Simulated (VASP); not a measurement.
# CdSe under strain

How do the gap and the pressure of CdSe answer to a change of volume or shape? All runs use LDA. Left out of this account: 1 further run (self-consistent run: a reference on another mesh). The start is a computed cell from the Materials Project.

Main program and level: VASP 6.6.1; LDA; plane waves and PAW (Cd, Se).

Most raw output is cut from this account.

## (1) The structure

The structure is cubic, space group F-43m (No. 216). Conventional cell: a = 6.141 Å, b = 6.141 Å, c = 6.141 Å, α = 90.00°, β = 90.00°, γ = 90.00°. Cd has 4 Se at 2.66 Å nearest. Se has 4 Cd at 2.66 Å nearest. Farther neighbours and most contacts between anions are not listed.

Structure file:

```cif
data_structure
_symmetry_space_group_name_H-M 'P 1'
_symmetry_Int_Tables_number 1
_cell_length_a 4.3420
_cell_length_b 4.3420
_cell_length_c 4.3420
_cell_angle_alpha 60.000
_cell_angle_beta 60.000
_cell_angle_gamma 60.000
_cell_volume 57.88
loop_
_atom_site_label
_atom_site_type_symbol
_atom_site_fract_x
_atom_site_fract_y
_atom_site_fract_z
_atom_site_occupancy
Cd1 Cd 0.00000 0.00000 0.00000 1
Se2 Se 0.75000 0.75000 0.75000 1
```

## (2) Bands, cell as listed

Levels along the symmetry lines show where the bands peak and cross; KPOINTS_OPT computes them in the converged potential. LDA, the lowest rung, knows the local density alone.

Input file INCAR:

```
SYSTEM = CdSe
PREC = Accurate
ENCUT = 400
EDIFF = 1E-06
NELM = 100
ISMEAR = -1
SIGMA = 0.05
LREAL = .FALSE.
ALGO = Normal
GGA = CA
NBANDS = 21
LORBIT = 11
LWAVE = .FALSE.
LCHARG = .FALSE.
KPAR = 2
```

Input file POSCAR:

```
CdSe
1.0
    0.0000000000      3.0702711986      3.0702711986
    3.0702711986      0.0000000000      3.0702711986
    3.0702711986      3.0702711986      0.0000000000
Cd Se
1 1
Direct
    0.0000000000      0.0000000000      0.0000000000
    0.7500000000      0.7500000000      0.7500000000
```

Input file KPOINTS:

```
Automatic mesh
0
Gamma
7 7 7
0 0 0
```

Input file KPOINTS_OPT:

```
Line mode
16
Line-mode
Reciprocal
  0.00000000   0.00000000   0.00000000 GAMMA
  0.50000000   0.00000000   0.50000000 X

  0.50000000   0.00000000   0.50000000 X
  0.50000000   0.25000000   0.75000000 W

  0.50000000   0.25000000   0.75000000 W
  0.37500000   0.37500000   0.75000000 K

  0.37500000   0.37500000   0.75000000 K
  0.00000000   0.00000000   0.00000000 GAMMA

  0.00000000   0.00000000   0.00000000 GAMMA
  0.50000000   0.50000000   0.50000000 L

  0.50000000   0.50000000   0.50000000 L
  0.62500000   0.25000000   0.62500000 U

  0.62500000   0.25000000   0.62500000 U
  0.50000000   0.25000000   0.75000000 W

  0.50000000   0.25000000   0.75000000 W
  0.50000000   0.50000000   0.50000000 L

  0.50000000   0.50000000   0.50000000 L
  0.37500000   0.37500000   0.75000000 K

  0.62500000   0.25000000   0.62500000 U
  0.50000000   0.00000000   0.50000000 X
```

The projector-augmented-wave data sets are Cd and Se (LDA family, release 64).

Started as:

```
$ mpirun -np 2 vasp_std
```

Run time: 39 s. Hardware: 2 MPI ranks of AMD EPYC 7R43, shared host; peak memory 0.26 GiB.

Spin-orbit coupling is off here; it would split degenerate levels, and it lifts a valence top of Se p states by about 0.1 eV. At this level the cell is under a tension of 3.3 GPa, so at these settings it is away from equilibrium.

Numbers from this step:

| Quantity | Value |
| --- | --- |
| SCF cycles | 12 |
| electrons | 18 |
| bands | 21 |
| irreducible k-points | 20 |
| symmetry operations | 24 |
| free energy (TOTEN) | -6.728 eV |
| energy at zero smearing | -6.728 eV |
| Fermi energy | 0.7705 eV |
| pressure | -3.264 GPa |
| metallic | no |
| least gap on mesh and path | 0.3025 eV |
| least direct gap on mesh and path | 0.3026 eV |
| valence top at k | 0, 0, 0 |
| conduction bottom at k | 0, 0, 0 |
| least direct gap at k | 0, 0, 0 |

The electronic bands at the labelled points (eV, zero at the valence-band top; v1 is the highest filled band, c1 the lowest empty one):

| point | v4 | v3 | v2 | v1 | c1 | c2 | c3 | c4 |
| --- | --- | --- | --- | --- | --- | --- | --- | --- |
| Γ | -7.50 | 0.00 | 0.00 | 0.00 | 0.30 | 5.79 | 5.79 | 5.79 |
| 0.53 of the way | -7.47 | -2.75 | -1.09 | -1.09 | 3.17 | 3.95 | 7.62 | 7.63 |
| X | -7.17 | -4.04 | -1.79 | -1.79 | 2.98 | 3.58 | 8.74 | 9.85 |
| 0.47 of the way | -7.12 | -4.00 | -1.97 | -1.96 | 3.62 | 4.05 | 8.21 | 8.27 |
| W | -7.06 | -3.94 | -2.18 | -2.15 | 4.80 | 5.05 | 6.23 | 7.41 |
| 0.47 of the way | -7.08 | -3.95 | -2.37 | -1.78 | 4.15 | 4.97 | 6.92 | 7.76 |
| K | -7.09 | -3.97 | -2.46 | -1.47 | 3.53 | 4.95 | 7.98 | 8.37 |
| 0.47 of the way | -7.45 | -3.10 | -1.50 | -0.47 | 3.06 | 5.55 | 6.10 | 6.59 |
| Γ | -7.50 | 0.00 | 0.00 | 0.00 | 0.30 | 5.79 | 5.79 | 5.79 |
| 0.53 of the way | -7.50 | -2.85 | -0.43 | -0.43 | 2.09 | 5.83 | 6.32 | 6.32 |
| L | -7.23 | -4.32 | -0.72 | -0.72 | 2.16 | 6.30 | 6.30 | 7.11 |
| 0.53 of the way | -7.16 | -4.11 | -1.88 | -1.05 | 3.38 | 5.40 | 7.14 | 7.14 |
| U | -7.09 | -3.97 | -2.46 | -1.47 | 3.53 | 4.95 | 7.98 | 8.37 |
| 0.53 of the way | -7.08 | -3.95 | -2.37 | -1.78 | 4.15 | 4.97 | 6.92 | 7.76 |
| W | -7.06 | -3.94 | -2.18 | -2.15 | 4.80 | 5.05 | 6.23 | 7.41 |
| 0.47 of the way | -7.14 | -4.06 | -2.03 | -1.24 | 3.75 | 5.26 | 6.56 | 7.91 |
| L | -7.23 | -4.32 | -0.72 | -0.72 | 2.16 | 6.30 | 6.30 | 7.11 |
| 0.53 of the way | -7.16 | -4.11 | -1.88 | -1.05 | 3.38 | 5.40 | 7.14 | 7.14 |
| K | -7.09 | -3.97 | -2.46 | -1.47 | 3.53 | 4.95 | 7.98 | 8.37 |
| jump to U | -7.09 | -3.97 | -2.46 | -1.47 | 3.53 | 4.95 | 7.98 | 8.37 |
| 0.47 of the way | -7.14 | -4.01 | -2.10 | -1.69 | 3.27 | 4.00 | 8.42 | 9.24 |
| X | -7.17 | -4.04 | -1.79 | -1.79 | 2.98 | 3.58 | 8.74 | 9.85 |

Of the projections kept (Cd, Se), the largest for each band there; the rest of the weight can lie on other orbitals:

| point | v4 | v3 | v2 | v1 | c1 | c2 | c3 | c4 |
| --- | --- | --- | --- | --- | --- | --- | --- | --- |
| Γ | Cd 1.00 | Se 0.82 | Se 0.82 | Se 0.82 | Cd 0.60 | Cd 0.75 | Cd 0.75 | Cd 0.75 |
| X | Cd 0.94 | Cd 0.53 | Se 0.81 | Se 0.81 | Cd 0.67 | Cd 0.63 | Se 0.83 | Se 0.51 |
| W | Cd 0.94 | Cd 0.50 | Se 0.74 | Se 0.80 | Se 0.54 | Se 0.68 | Cd 0.68 | Se 0.57 |
| K | Cd 0.94 | Se 0.51 | Se 0.76 | Se 0.80 | Cd 0.64 | Se 0.59 | Se 0.78 | Cd 0.63 |
| Γ | Cd 1.00 | Se 0.82 | Se 0.82 | Se 0.82 | Cd 0.60 | Cd 0.75 | Cd 0.75 | Cd 0.75 |
| L | Cd 0.96 | Se 0.58 | Se 0.81 | Se 0.81 | Cd 0.66 | Cd 0.66 | Cd 0.66 | Se 0.81 |

The gap is 0.30 eV, direct at Γ.

## (3) Bands, volume times 1.04

The cell is expanded evenly, with fractional positions held.

INCAR is that of step 2.

Input file POSCAR:

```
CdSe
1.0
    0.0000000000      3.1106741371      3.1106741371
    3.1106741371      0.0000000000      3.1106741371
    3.1106741371      3.1106741371      0.0000000000
Cd Se
1 1
Direct
    0.0000000000      0.0000000000      0.0000000000
    0.7500000000      0.7500000000      0.7500000000
```

KPOINTS is that of step 2.

KPOINTS_OPT is that of step 2.

Started as:

```
$ mpirun -np 2 vasp_std
```

It took 48 s on 2 MPI ranks; peak memory 0.27 GiB; 93 s of CPU time.

This step gave:

| Property | Result |
| --- | --- |
| free energy (TOTEN) | -6.675 eV |
| energy at zero smearing | -6.674 eV |
| Fermi energy | 0.4344 eV |
| pressure | -4.798 GPa |
| least gap on mesh and path | 0.2233 eV |
| least direct gap on mesh and path | 0.2234 eV |

Electronic bands along the path, in eV, zero at the valence-band top; v1 is the highest filled band, c1 the lowest empty one:

| point | v4 | v3 | v2 | v1 | c1 | c2 | c3 | c4 |
| --- | --- | --- | --- | --- | --- | --- | --- | --- |
| Γ | -7.43 | 0.00 | 0.00 | 0.00 | 0.22 | 5.78 | 5.78 | 5.78 |
| 0.53 of the way | -7.40 | -2.67 | -1.01 | -1.01 | 3.08 | 3.96 | 7.53 | 7.53 |
| X | -7.13 | -3.87 | -1.67 | -1.67 | 3.05 | 3.53 | 8.57 | 9.62 |
| 0.47 of the way | -7.08 | -3.82 | -1.84 | -1.82 | 3.66 | 3.96 | 8.10 | 8.13 |
| W | -7.03 | -3.76 | -2.04 | -1.99 | 4.62 | 5.05 | 6.14 | 7.40 |
| 0.53 of the way | -7.05 | -3.78 | -2.23 | -1.60 | 3.97 | 4.88 | 6.97 | 7.78 |
| K | -7.06 | -3.79 | -2.29 | -1.36 | 3.52 | 4.86 | 7.87 | 8.22 |
| 0.53 of the way | -7.40 | -2.69 | -1.14 | -0.33 | 2.66 | 5.36 | 6.24 | 6.39 |
| Γ | -7.43 | 0.00 | 0.00 | 0.00 | 0.22 | 5.78 | 5.78 | 5.78 |
| 0.47 of the way | -7.43 | -2.41 | -0.33 | -0.33 | 1.93 | 5.60 | 6.24 | 6.24 |
| L | -7.18 | -4.10 | -0.67 | -0.67 | 2.10 | 6.29 | 6.29 | 6.99 |
| 0.47 of the way | -7.13 | -3.95 | -1.59 | -0.92 | 3.13 | 5.48 | 6.92 | 7.02 |
| U | -7.06 | -3.79 | -2.29 | -1.36 | 3.52 | 4.86 | 7.87 | 8.22 |
| 0.53 of the way | -7.04 | -3.78 | -2.21 | -1.65 | 4.09 | 4.89 | 6.82 | 7.71 |
| W | -7.03 | -3.76 | -2.04 | -1.99 | 4.62 | 5.05 | 6.14 | 7.40 |
| 0.47 of the way | -7.10 | -3.86 | -1.90 | -1.16 | 3.64 | 5.27 | 6.46 | 7.80 |
| L | -7.18 | -4.10 | -0.67 | -0.67 | 2.10 | 6.29 | 6.29 | 6.99 |
| 0.47 of the way | -7.13 | -3.95 | -1.59 | -0.92 | 3.13 | 5.48 | 6.92 | 7.02 |
| K | -7.06 | -3.79 | -2.29 | -1.36 | 3.52 | 4.86 | 7.87 | 8.22 |
| jump to U | -7.06 | -3.79 | -2.29 | -1.36 | 3.52 | 4.86 | 7.87 | 8.22 |
| 0.53 of the way | -7.10 | -3.84 | -1.90 | -1.60 | 3.27 | 3.84 | 8.33 | 9.14 |
| X | -7.13 | -3.87 | -1.67 | -1.67 | 3.05 | 3.53 | 8.57 | 9.62 |

Of the projections kept (Cd, Se), the largest for each band there; the rest of the weight can lie on other orbitals:

| point | v4 | v3 | v2 | v1 | c1 | c2 | c3 | c4 |
| --- | --- | --- | --- | --- | --- | --- | --- | --- |
| Γ | Cd 1.00 | Se 0.83 | Se 0.83 | Se 0.83 | Cd 0.61 | Cd 0.76 | Cd 0.76 | Cd 0.76 |
| X | Cd 0.95 | Cd 0.52 | Se 0.82 | Se 0.82 | Cd 0.68 | Cd 0.62 | Se 0.83 | Se 0.51 |
| W | Cd 0.94 | Cd 0.50 | Se 0.76 | Se 0.81 | Se 0.54 | Se 0.68 | Cd 0.68 | Se 0.58 |
| K | Cd 0.95 | Se 0.51 | Se 0.78 | Se 0.81 | Cd 0.63 | Se 0.59 | Se 0.76 | Cd 0.63 |
| Γ | Cd 1.00 | Se 0.83 | Se 0.83 | Se 0.83 | Cd 0.61 | Cd 0.76 | Cd 0.76 | Cd 0.76 |
| L | Cd 0.96 | Se 0.58 | Se 0.82 | Se 0.82 | Cd 0.66 | Cd 0.67 | Cd 0.67 | Se 0.81 |

The gap is 0.22 eV, direct at Γ. That is -0.08 eV from the cell as listed. The pressure is -4.80 GPa.

## (4) Bands, volume times 1.08

INCAR is that of step 3.

Input file POSCAR:

```
CdSe
1.0
    0.0000000000      3.1500539396      3.1500539396
    3.1500539396      0.0000000000      3.1500539396
    3.1500539396      3.1500539396      0.0000000000
Cd Se
1 1
Direct
    0.0000000000      0.0000000000      0.0000000000
    0.7500000000      0.7500000000      0.7500000000
```

KPOINTS is that of step 3.

KPOINTS_OPT is that of step 3.

Started as:

```
$ mpirun -np 2 vasp_std
```

Wall time 77 s (2 MPI ranks); peak memory 0.26 GiB.

Numbers from this step:

* free energy (TOTEN): -6.602 eV
* energy at zero smearing: -6.601 eV
* Fermi energy: 0.1297 eV
* pressure: -5.985 GPa
* least gap on mesh and path: 0.1484 eV
* least direct gap on mesh and path: 0.1485 eV

Electronic bands along the path, in eV, zero at the valence-band top; v1 is the highest filled band, c1 the lowest empty one:

| point | v4 | v3 | v2 | v1 | c1 | c2 | c3 | c4 |
| --- | --- | --- | --- | --- | --- | --- | --- | --- |
| Γ | -7.36 | 0.00 | 0.00 | 0.00 | 0.15 | 5.77 | 5.77 | 5.77 |
| 0.53 of the way | -7.34 | -2.60 | -0.94 | -0.94 | 2.98 | 3.98 | 7.42 | 7.42 |
| X | -7.09 | -3.71 | -1.55 | -1.55 | 3.11 | 3.47 | 8.41 | 9.40 |
| 0.53 of the way | -7.04 | -3.66 | -1.75 | -1.72 | 3.86 | 3.97 | 7.69 | 7.89 |
| W | -7.01 | -3.61 | -1.91 | -1.85 | 4.46 | 5.04 | 6.06 | 7.39 |
| 0.47 of the way | -7.02 | -3.62 | -2.07 | -1.54 | 4.02 | 4.82 | 6.72 | 7.67 |
| K | -7.03 | -3.63 | -2.14 | -1.27 | 3.50 | 4.78 | 7.75 | 8.10 |
| 0.53 of the way | -7.34 | -2.61 | -1.06 | -0.31 | 2.56 | 5.31 | 6.22 | 6.35 |
| Γ | -7.36 | 0.00 | 0.00 | 0.00 | 0.15 | 5.77 | 5.77 | 5.77 |
| 0.47 of the way | -7.36 | -2.33 | -0.30 | -0.30 | 1.85 | 5.54 | 6.21 | 6.21 |
| L | -7.14 | -3.90 | -0.62 | -0.62 | 2.05 | 6.26 | 6.26 | 6.86 |
| 0.47 of the way | -7.10 | -3.76 | -1.49 | -0.85 | 3.04 | 5.47 | 6.86 | 6.89 |
| U | -7.03 | -3.63 | -2.14 | -1.27 | 3.50 | 4.78 | 7.75 | 8.10 |
| 0.47 of the way | -7.02 | -3.62 | -2.08 | -1.49 | 3.91 | 4.81 | 6.86 | 7.73 |
| W | -7.01 | -3.61 | -1.91 | -1.85 | 4.46 | 5.04 | 6.06 | 7.39 |
| 0.47 of the way | -7.07 | -3.69 | -1.78 | -1.07 | 3.53 | 5.28 | 6.36 | 7.70 |
| L | -7.14 | -3.90 | -0.62 | -0.62 | 2.05 | 6.26 | 6.26 | 6.86 |
| 0.47 of the way | -7.10 | -3.76 | -1.49 | -0.85 | 3.04 | 5.47 | 6.86 | 6.89 |
| K | -7.03 | -3.63 | -2.14 | -1.27 | 3.50 | 4.78 | 7.75 | 8.10 |
| jump to U | -7.03 | -3.63 | -2.14 | -1.27 | 3.50 | 4.78 | 7.75 | 8.10 |
| 0.47 of the way | -7.06 | -3.68 | -1.82 | -1.47 | 3.33 | 3.88 | 8.15 | 8.81 |
| X | -7.09 | -3.71 | -1.55 | -1.55 | 3.11 | 3.47 | 8.41 | 9.40 |

Of the projections kept (Cd, Se), the largest for each band there; the rest of the weight can lie on other orbitals:

| point | v4 | v3 | v2 | v1 | c1 | c2 | c3 | c4 |
| --- | --- | --- | --- | --- | --- | --- | --- | --- |
| Γ | Cd 1.00 | Se 0.84 | Se 0.84 | Se 0.84 | Cd 0.63 | Cd 0.76 | Cd 0.76 | Cd 0.76 |
| X | Cd 0.95 | Cd 0.51 | Se 0.82 | Se 0.82 | Cd 0.68 | Cd 0.61 | Se 0.84 | Cd 0.50 |
| W | Cd 0.95 | Cd 0.50 | Se 0.78 | Se 0.82 | Se 0.54 | Se 0.68 | Cd 0.69 | Se 0.58 |
| K | Cd 0.95 | Se 0.51 | Se 0.79 | Se 0.82 | Cd 0.62 | Se 0.60 | Se 0.73 | Cd 0.62 |
| Γ | Cd 1.00 | Se 0.84 | Se 0.84 | Se 0.84 | Cd 0.63 | Cd 0.76 | Cd 0.76 | Cd 0.76 |
| L | Cd 0.96 | Se 0.58 | Se 0.83 | Se 0.83 | Cd 0.66 | Cd 0.67 | Cd 0.67 | Se 0.81 |

The gap is 0.15 eV, direct at Γ. That is -0.15 eV from the cell as listed. The pressure is -5.99 GPa.

## (5) Bands, sheared, principal strains -2.2, -0.3, +2.6 %

The cell is sheared at fixed volume, which lowers its symmetry.

INCAR is that of step 4.

Input file POSCAR:

```
CdSe
1.0
   -0.0248680000      2.9997720000      3.0354350000
    3.1085140000     -0.0937190000      3.1042860000
    3.0377420000      2.9978500000     -0.0229470000
Cd Se
1 1
Direct
    0.0000000000      0.0000000000      0.0000000000
    0.7500000000      0.7500000000      0.7500000000
```

KPOINTS is that of step 4.

Input file KPOINTS_OPT:

```
Line mode
16
Line-mode
Reciprocal
  0.00000000  -0.50000000   0.00000000 X
  0.00000000   0.00000000   0.00000000 GAMMA

  0.00000000   0.00000000   0.00000000 GAMMA
 -0.50000000   0.00000000   0.00000000 Y

 -0.50000000  -0.50000000   0.00000000 L
  0.00000000   0.00000000   0.00000000 GAMMA

  0.00000000   0.00000000   0.00000000 GAMMA
  0.00000000   0.00000000  -0.50000000 Z

  0.00000000  -0.50000000  -0.50000000 N
  0.00000000   0.00000000   0.00000000 GAMMA

  0.00000000   0.00000000   0.00000000 GAMMA
 -0.50000000   0.00000000  -0.50000000 M

 -0.50000000  -0.50000000  -0.50000000 R
  0.00000000   0.00000000   0.00000000 GAMMA
```

Started as:

```
$ mpirun -np 2 vasp_std
```

It took 2.6 min on 2 MPI ranks; peak memory 0.55 GiB; 5.2 min of CPU time.

The path and its labels are those of the sheared lattice, so a letter need not mean the same point as in the unstrained cell.

Numbers from this step:

| Property | Result |
| --- | --- |
| irreducible k-points | 172 |
| symmetry operations | 1 |
| free energy (TOTEN) | -6.713 eV |
| energy at zero smearing | -6.713 eV |
| Fermi energy | 0.7934 eV |
| pressure | -3.136 GPa |
| least gap on mesh and path | 0.2559 eV |
| least direct gap on mesh and path | 0.256 eV |

The electronic bands at the labelled points (eV, zero at the valence-band top; v1 is the highest filled band, c1 the lowest empty one):

| point | v4 | v3 | v2 | v1 | c1 | c2 | c3 | c4 |
| --- | --- | --- | --- | --- | --- | --- | --- | --- |
| X | -7.33 | -4.36 | -0.70 | -0.64 | 2.23 | 6.30 | 6.48 | 6.88 |
| 0.47 of the way | -7.57 | -2.96 | -0.43 | -0.37 | 2.10 | 5.63 | 6.29 | 6.45 |
| Γ | -7.57 | -0.17 | -0.06 | 0.00 | 0.26 | 5.44 | 5.82 | 5.96 |
| 0.47 of the way | -7.57 | -2.55 | -0.48 | -0.38 | 1.92 | 5.61 | 6.02 | 6.40 |
| Y | -7.30 | -4.39 | -0.84 | -0.77 | 2.06 | 6.05 | 6.39 | 7.07 |
| jump to L | -7.25 | -4.12 | -1.95 | -1.73 | 2.89 | 3.59 | 8.59 | 9.71 |
| 0.47 of the way | -7.54 | -2.83 | -1.24 | -1.05 | 3.08 | 3.93 | 7.39 | 7.57 |
| Γ | -7.57 | -0.17 | -0.06 | 0.00 | 0.26 | 5.44 | 5.82 | 5.96 |
| 0.47 of the way | -7.57 | -2.55 | -0.48 | -0.38 | 1.92 | 5.61 | 6.01 | 6.40 |
| Z | -7.30 | -4.39 | -0.85 | -0.77 | 2.06 | 6.04 | 6.39 | 7.08 |
| jump to N | -7.25 | -4.13 | -1.94 | -1.72 | 2.90 | 3.59 | 8.57 | 9.72 |
| 0.47 of the way | -7.54 | -2.84 | -1.23 | -1.05 | 3.08 | 3.93 | 7.39 | 7.57 |
| Γ | -7.57 | -0.17 | -0.06 | 0.00 | 0.26 | 5.44 | 5.82 | 5.96 |
| 0.47 of the way | -7.55 | -2.48 | -1.04 | -0.96 | 2.87 | 4.08 | 7.13 | 7.24 |
| M | -7.23 | -4.06 | -1.93 | -1.84 | 2.89 | 3.45 | 8.65 | 9.79 |
| jump to R | -7.29 | -4.39 | -0.88 | -0.84 | 2.01 | 6.06 | 6.23 | 7.13 |
| 0.47 of the way | -7.57 | -2.89 | -0.55 | -0.54 | 1.99 | 5.79 | 6.13 | 6.32 |
| Γ | -7.57 | -0.17 | -0.06 | 0.00 | 0.26 | 5.44 | 5.82 | 5.96 |

Of the projections kept (Cd, Se), the largest for each band there; the rest of the weight can lie on other orbitals:

| point | v4 | v3 | v2 | v1 | c1 | c2 | c3 | c4 |
| --- | --- | --- | --- | --- | --- | --- | --- | --- |
| X | Cd 0.96 | Se 0.58 | Se 0.81 | Se 0.81 | Cd 0.64 | Cd 0.66 | Cd 0.66 | Se 0.82 |
| Γ | Cd 1.00 | Se 0.80 | Se 0.82 | Se 0.82 | Cd 0.56 | Cd 0.75 | Cd 0.74 | Cd 0.75 |
| Y | Cd 0.96 | Se 0.58 | Se 0.81 | Se 0.81 | Cd 0.66 | Cd 0.66 | Cd 0.65 | Se 0.80 |
| L | Cd 0.94 | Cd 0.53 | Se 0.81 | Se 0.80 | Cd 0.67 | Cd 0.63 | Se 0.81 | Se 0.52 |
| Γ | Cd 1.00 | Se 0.80 | Se 0.82 | Se 0.82 | Cd 0.56 | Cd 0.75 | Cd 0.74 | Cd 0.75 |
| Z | Cd 0.96 | Se 0.58 | Se 0.81 | Se 0.80 | Cd 0.66 | Cd 0.66 | Cd 0.65 | Se 0.80 |

Force by atom:

| atom | x (eV/Å) | y (eV/Å) | z (eV/Å) | size |
| --- | --- | --- | --- | --- |
| Cd1 | 0.131 | -0.042 | 0.137 | 0.194 |
| Se2 | -0.131 | 0.042 | -0.137 | 0.194 |

The gap is 0.26 eV, direct at Γ. That is -0.05 eV from the cell as listed. The pressure is -3.14 GPa, and the symmetry operations fall from 24 to 1.

[end of part 1 of 2]

[Lines on the potential files, build, host, timing and source positions are cut from VASP's logs without a mark.]

[Logs are printed without paths, hosts, clocks, repeated set-up lines and the standing remarks that a program may print on its own settings, such as how far it seeks lower states.]

[Hosts, paths, dates, database ids (printed as entryN), source tags and the programs' standing remarks are cut or masked in the printed files.]

[A measured line is paired with the nearest computed mode of its activity, which favours agreement.]

[In band tables of VASP the shares of atoms and orbitals are scaled to a sum of 1 inside the atoms' spheres.]
